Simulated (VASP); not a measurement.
# In2Au (Fm-3m) in VASP: single point with r2SCAN

Aim: the single point of In2Au with r2SCAN.

Everything below comes from runs of VASP 6.6.1. Logs are shortened: lines on timing, memory, paths and dates and some standing lists are left out, and cuts for length are marked.

### Step 1. The cell of the first run

Symmetry: Fm-3m, No. 225, cubic system. Conventional cell: a = 6.543 Å, b = 6.543 Å, c = 6.543 Å, α = 90.00°, β = 90.00°, γ = 90.00°. Au (site symmetry m-3m) has 8 In at 2.83 Å within 3.7 Å. Within 3.7 Å of In (site symmetry -43m) lie 4 Au at 2.83 Å and 6 In at 3.27 Å.

### Step 2. Single point, r2SCAN

The input, POSCAR:

```
In2Au
1.0
    0.0000000000      3.2715010000      3.2715010000
    3.2715010000      0.0000000000      3.2715010000
    3.2715010000      3.2715010000      0.0000000000
Au In
1 2
Direct
    0.0000000000      0.0000000000      0.0000000000
    0.2500000000      0.2500000000      0.2500000000
    0.7500000000      0.7500000000      0.7500000000
```

The input, INCAR.step1:

```
SYSTEM = In2Au
  PREC = Accurate
  ENCUT = 550
  ISMEAR = 1
  SIGMA = 0.0379
  LREAL = .FALSE.
  LASPH = .TRUE.
  NELM = 120
  NBANDS = 26
  GGA = PE
  ALGO = Normal
  EDIFF = 1E-5
  LWAVE = .TRUE.
  LCHARG = .FALSE.
  GGA_COMPAT = .FALSE.
```

The input, INCAR.step2:

```
SYSTEM = In2Au
  PREC = Accurate
  ENCUT = 550
  EDIFF = 1E-6
  ISMEAR = 1
  SIGMA = 0.0379
  LREAL = .FALSE.
  LASPH = .TRUE.
  NELM = 120
  ALGO = Normal
  ISIF = 2
  LWAVE = .FALSE.
  LCHARG = .FALSE.
  METAGGA = R2SCAN
  LMIXTAU = .TRUE.
  NBANDS = 26
  ISTART = 1
  GGA_COMPAT = .FALSE.
```

The input, KPOINTS:

```
regular mesh
0
G
  7 7 7
  0 0 0
```

Potentials or basis: VASP PAW PBE potentials, release 64 (Au, In_d).

Started as:

```bash
cat potpaw_PBE.64/Au/POTCAR potpaw_PBE.64/In_d/POTCAR > POTCAR
cp INCAR.step1 INCAR
mpirun -np 1 vasp_std > vasp.out
cp INCAR.step2 INCAR
mpirun -np 1 vasp_std > vasp.out
```

OUTCAR:

```text
SYSTEM = In2Au
   PREC = Accurate
   ENCUT = 550
   EDIFF = 1E-6
   ISMEAR = 1
   LREAL = .FALSE.
   LASPH = .TRUE.
   NELM = 120
   ISIF = 2
   METAGGA = R2SCAN
   ISTART = 1

 ion  position               nearest neighbor table
   1  0.000  0.000  0.000-   3 2.83   3 2.83   3 2.83   2 2.83   2 2.83   2 2.83   3 2.83   2 2.83

   2  0.250  0.250  0.250-   1 2.83   1 2.83   1 2.83   1 2.83   3 3.27   3 3.27   3 3.27   3 3.27
                             3 3.27   3 3.27
   3  0.750  0.750  0.750-   1 2.83   1 2.83   1 2.83   1 2.83   2 3.27   2 3.27   2 3.27   2 3.27
                             2 3.27   2 3.27

  LATTYP: Found a face centered cubic cell.
 ALAT       =     6.5430020000

  Lattice vectors:

 A1 = (   0.0000000000,   3.2715010000,   3.2715010000)
 A2 = (   3.2715010000,   0.0000000000,   3.2715010000)
 A3 = (   3.2715010000,   3.2715010000,   0.0000000000)

Analysis of symmetry for initial positions (statically):
=====================================================================
 Subroutine PRICEL returns:
 Original cell was already a primitive cell.

 Routine SETGRP: Setting up the symmetry group for a
 face centered cubic supercell.

 Subroutine GETGRP returns: Found 48 space group operations
 (whereof 48 operations were pure point group operations)
 out of a pool of 48 trial point group operations.

The static configuration has the point symmetry O_h .

Analysis of symmetry for dynamics (positions and initial velocities):
=====================================================================
 Subroutine PRICEL returns:
 Original cell was already a primitive cell.

 Routine SETGRP: Setting up the symmetry group for a
 face centered cubic supercell.

 Subroutine GETGRP returns: Found 48 space group operations
 (whereof 48 operations were pure point group operations)
 out of a pool of 48 trial point group operations.

The dynamic configuration has the point symmetry O_h .

 Subroutine INISYM returns: Found 48 space group operations
 (whereof 48 operations are pure point group operations),
 and found     1 'primitive' translations

----------------------------------------------------------------------------------------

                                     Primitive cell

  volume of cell :      70.0279

  direct lattice vectors                    reciprocal lattice vectors
     0.000000000  3.271501000  3.271501000    -0.152835044  0.152835044  0.152835044
     3.271501000  0.000000000  3.271501000     0.152835044 -0.152835044  0.152835044
     3.271501000  3.271501000  0.000000000     0.152835044  0.152835044 -0.152835044

  length of vectors
     4.626601084  4.626601084  4.626601084     0.264718062  0.264718062  0.264718062

  position of ions in fractional coordinates (direct lattice)
     0.000000000  0.000000000  0.000000000
     0.250000000  0.250000000  0.250000000
     0.750000000  0.750000000  0.750000000

  ion indices of the primitive-cell ions
   primitive index   ion index
                 1           1
                 2           2
                 3           3

----------------------------------------------------------------------------------------

 KPOINTS: regular mesh

Automatic generation of k-mesh.
 Grid dimensions read from file:
 generate k-points for:    7    7    7

 Generating k-lattice:

  Cartesian coordinates                     Fractional coordinates (reciprocal lattice)
    -0.021833578  0.021833578  0.021833578     0.142857143  0.000000000  0.000000000
     0.021833578 -0.021833578  0.021833578     0.000000000  0.142857143  0.000000000
     0.021833578  0.021833578 -0.021833578     0.000000000  0.000000000  0.142857143

  Length of vectors
     0.037816866  0.037816866  0.037816866

  Shift w.r.t. Gamma in fractional coordinates (k-lattice)
     0.000000000  0.000000000  0.000000000

 Subroutine IBZKPT returns following result:
 ===========================================

 Found     20 irreducible k-points:

 Following reciprocal coordinates:
            Coordinates               Weight
  0.000000  0.000000  0.000000      1.000000
  0.142857  0.000000  0.000000      8.000000
  0.285714  0.000000  0.000000      8.000000
  0.428571  0.000000  0.000000      8.000000
  0.142857  0.142857  0.000000      6.000000
  0.285714  0.142857  0.000000     24.000000
[... 12 lines left out ...]
 -0.428571  0.428571  0.142857     24.000000
 -0.285714  0.428571  0.142857     24.000000
   k-points           NKPTS =     20   k-points in BZ     NKDIM =     20   number of bands    NBANDS=     26
   number of dos      NEDOS =    301   number of ions     NIONS =      3
   total plane-waves  NPLWV =  46656
   dimension x,y,z NGX =    36 NGY =   36 NGZ =   36
   dimension x,y,z NGXF=    72 NGYF=   72 NGZF=   72
   ions per type =               1   2
   NGX,Y,Z   is equivalent  to a cutoff of  12.94, 12.94, 12.94 a.u.
   NGXF,Y,Z  is equivalent  to a cutoff of  25.87, 25.87, 25.87 a.u.
 SYSTEM =  In2Au
   PREC   = accura    normal or accurate (medium, high low for compatibility)
   ISTART =      1    job   : 0-new  1-cont  2-samecut
   ICHARG =      0    charge: 1-file 2-atom 10-const
   ISPIN  =      1    spin polarized calculation?
   LNONCOLLINEAR =      F non collinear calculations
   LSORBIT =      F    spin-orbit coupling
   LASPH  =      T    aspherical Exc in radial PAW
   ENCUT  =  550.0 eV  40.42 Ry    6.36 a.u.   8.85  8.85  8.85*2*pi/ulx,y,z
   NELM   =    120;   NELMIN=  2; NELMDL=  0     # of ELM steps
   EDIFF  = 0.1E-05   stopping-criterion for ELM
   LREAL  =      F    real-space projection
   EDIFFG = 0.1E-04   stopping-criterion for IOM
   NSW    =      0    number of steps for IOM
   IBRION =     -1    ionic relax: 0-MD 1-quasi-New 2-CG
   NFREE  =      0    steps in history (QN), initial steepest desc. (CG)
   ISIF   =      2    stress and relaxation
   ISYM   =      2    0-nonsym 1-usesym 2-fastsym
   POTIM  = 0.5000    time-step for ionic-motion
   TEBEG  =    0.0;   TEEND  =   0.0 temperature during run
   PSTRESS=    0.0 pullay stress
   NELECT =      37.0000    total number of electrons
   NUPDOWN=      -1.0000    fix difference up-down
   EMIN   =  10.00;   EMAX   =-10.00  energy-range for DOS
   EFERMI =   0.00;   METHOD = LEGACY
   ISMEAR =     1;   SIGMA  =   0.04  broadening in eV -4-tet -1-fermi 0-gaus
   EFERMI_NEDOS =   21; number of points for ismear=-14 and -15
   IALGO  =     38    algorithm
   IMIX   =      4    mixing-type and parameters
     AMIX     =   0.40;   BMIX     =  1.00
     AMIX_MAG =   1.60;   BMIX_MAG =  1.00
  volume/ion in A,a.u.               =      23.34       157.52
  Fermi-wavevector in a.u.,A,eV,Ry     =   1.323483  2.501020 23.832062  1.751607
  Thomas-Fermi vector in A             =   2.453088
   LORBIT       =      0    0 simple, 1 ext, 2 COOP (PROOUT), +10 PAW based schemes
   METAGGA = R2SCAN    functional components
   LHFCALC =     F    Hartree Fock is set to
   AEXX    =    0.0000 exact exchange contribution
   IVDW    =     0    specifies the selected vdW correction
   LEPSILON=     F    determine dielectric tensor
   LRPA    =     F    only Hartree local field effects (RPA)
 non-spin polarized calculation
 Methfessel and Paxton  Order N= 1 SIGMA  =   0.04
  energy-cutoff  :      550.00
  volume of cell :       70.03
 maximum number of plane-waves:      2085
   NGX = 17   NGY = 17   NGZ = 17

 number of electron      36.9999995 magnetization

 Free energy of the ion-electron system (eV)
  ---------------------------------------------------
  ext. energy  EPLUGINS =         0.00000000
  ---------------------------------------------------
  free energy    TOTEN  =       -96.66188066 eV

  energy without entropy =      -96.66217066  energy(sigma->0) =      -96.66197733

 E-fermi :   7.8820     XC(G=0): -11.5101

 val. band max:        7.8372915887   @ k =   0.4286   0.1429   0.0000
 cond. band min:       7.8839243173   @ k =  -0.2857   0.2857   0.0000
 fundamental gap:      0.0466327286
 Fermi energy:         7.8820211086

 k-point     1 :       0.0000    0.0000    0.0000
  band No.  band energies     occupation
      1      -7.6618      2.00000
      2      -7.6618      2.00000
      3      -7.5082      2.00000
      4      -7.5082      2.00000
      5      -7.5082      2.00000
      6      -7.2315      2.00000
[... 18 lines left out ...]
     25      13.7563      0.00000
     26      13.7563      0.00000

 k-point     2 :       0.1429    0.0000    0.0000
  band No.  band energies     occupation
      1      -7.6314      2.00000
      2      -7.6314      2.00000
      3      -7.5073      2.00000
      4      -7.4937      2.00000
      5      -7.4937      2.00000
      6      -7.2439      2.00000
[... 18 lines left out ...]
     25      13.9188      0.00000
     26      13.9188      0.00000

 k-point     3 :       0.2857    0.0000    0.0000
  band No.  band energies     occupation
      1      -7.5468      2.00000
      2      -7.5468      2.00000
      3      -7.4896      2.00000
      4      -7.4534      2.00000
      5      -7.4534      2.00000
      6      -7.2798      2.00000
[... 18 lines left out ...]
     25      15.1820      0.00000
     26      15.1820      0.00000

 k-point     4 :       0.4286    0.0000    0.0000
  band No.  band energies     occupation
      1      -7.4448      2.00000
      2      -7.4262      2.00000
      3      -7.4262      2.00000
      4      -7.3957      2.00000
      5      -7.3957      2.00000
      6      -7.3342      2.00000
[... 18 lines left out ...]
     25      16.8094      0.00000
     26      16.8094      0.00000
[... 380 lines left out ...]
      1      -7.5252      2.00000
      2      -7.4937      2.00000
      3      -7.4334      2.00000
      4      -7.4054      2.00000
      5      -7.3812      2.00000
      6      -7.3380      2.00000
[... 18 lines left out ...]
     25      16.1499      0.00000
     26      17.7224      0.00000

 k-point    19 :      -0.4286    0.4286    0.1429
  band No.  band energies     occupation
      1      -7.5701      2.00000
      2      -7.5506      2.00000
      3      -7.4639      2.00000
      4      -7.3812      2.00000
      5      -7.3688      2.00000
      6      -7.3465      2.00000
[... 18 lines left out ...]
     25      17.4823      0.00000
     26      19.0944      0.00000

 k-point    20 :      -0.2857    0.4286    0.1429
  band No.  band energies     occupation
      1      -7.5153      2.00000
      2      -7.5110      2.00000
      3      -7.5012      2.00000
      4      -7.4289      2.00000
      5      -7.3589      2.00000
      6      -7.3490      2.00000
[... 18 lines left out ...]
     25      17.7781      0.00000
     26      18.4821      0.00000

------------------------ aborting loop because EDIFF is reached ----------------------------------------

  FORCE on cell =-STRESS in cart. coord.  units (eV):
  Direction    XX          YY          ZZ          XY          YZ          ZX
  --------------------------------------------------------------------------------------
  -------------------------------------------------------------------------------------
  Total        0.4053197      0.4053197      0.4053197     -0.0000000     -0.0000000     -0.0000000
  in kB        9.2733612      9.2733612      9.2733612     -0.0000000     -0.0000000     -0.0000000
  external PRESSURE =       9.2733612 kB  Pullay stress =       0.0000000 kB

 VOLUME and BASIS-vectors are now :
 -----------------------------------------------------------------------------
  energy-cutoff  :      550.00
  volume of cell :       70.03
      direct lattice vectors                 reciprocal lattice vectors
     0.000000000  3.271501000  3.271501000    -0.152835044  0.152835044  0.152835044
     3.271501000  0.000000000  3.271501000     0.152835044 -0.152835044  0.152835044
     3.271501000  3.271501000  0.000000000     0.152835044  0.152835044 -0.152835044

 POSITION                                       TOTAL-FORCE (eV/Angst)
 -----------------------------------------------------------------------------------
      0.00000      0.00000      0.00000         0.000000      0.000000      0.000000
      1.63575      1.63575      1.63575        -0.000000     -0.000000     -0.000000
      4.90725      4.90725      4.90725         0.000000      0.000000      0.000000
 -----------------------------------------------------------------------------------
    total drift:                                0.000000      0.000000      0.000000

  FREE ENERGIE OF THE ION-ELECTRON SYSTEM (eV)
  ---------------------------------------------------
  free  energy   TOTEN  =       -96.6618806596 eV

  energy  without entropy=      -96.6621706637  energy(sigma->0) =      -96.66197733
```

It took 2.9 min on 1 thread of Intel Xeon 8481C, shared host; peak memory 0.23 GiB.

Results:

```
Free energy            : -96.6619 eV
Pressure               : 0.9 GPa
Band gap on the k mesh : zero (an odd number of electrons rules out a gap without spin polarisation)
```

Levels at points of the mesh, in eV from the Fermi level:
| k point | band 14 | band 15 | band 16 | band 17 | band 18 | band 19 | band 20 | band 21 | band 22 | band 23 |
| --- | --- | --- | --- | --- | --- | --- | --- | --- | --- | --- |
| (0.00, 0.00, 0.00) | -5.94 | -5.08 | -5.08 | 0.49 | 3.14 | 3.14 | 3.15 | 3.76 | 3.76 | 3.76 |

Caveat: the PAW data sets were made with another functional, which shifts forces and pressure a little; spin-orbit coupling is left out, which moves the levels of the heavy elements.

The gap in the log of VASP goes by the Fermi energy; the results here count the filled bands.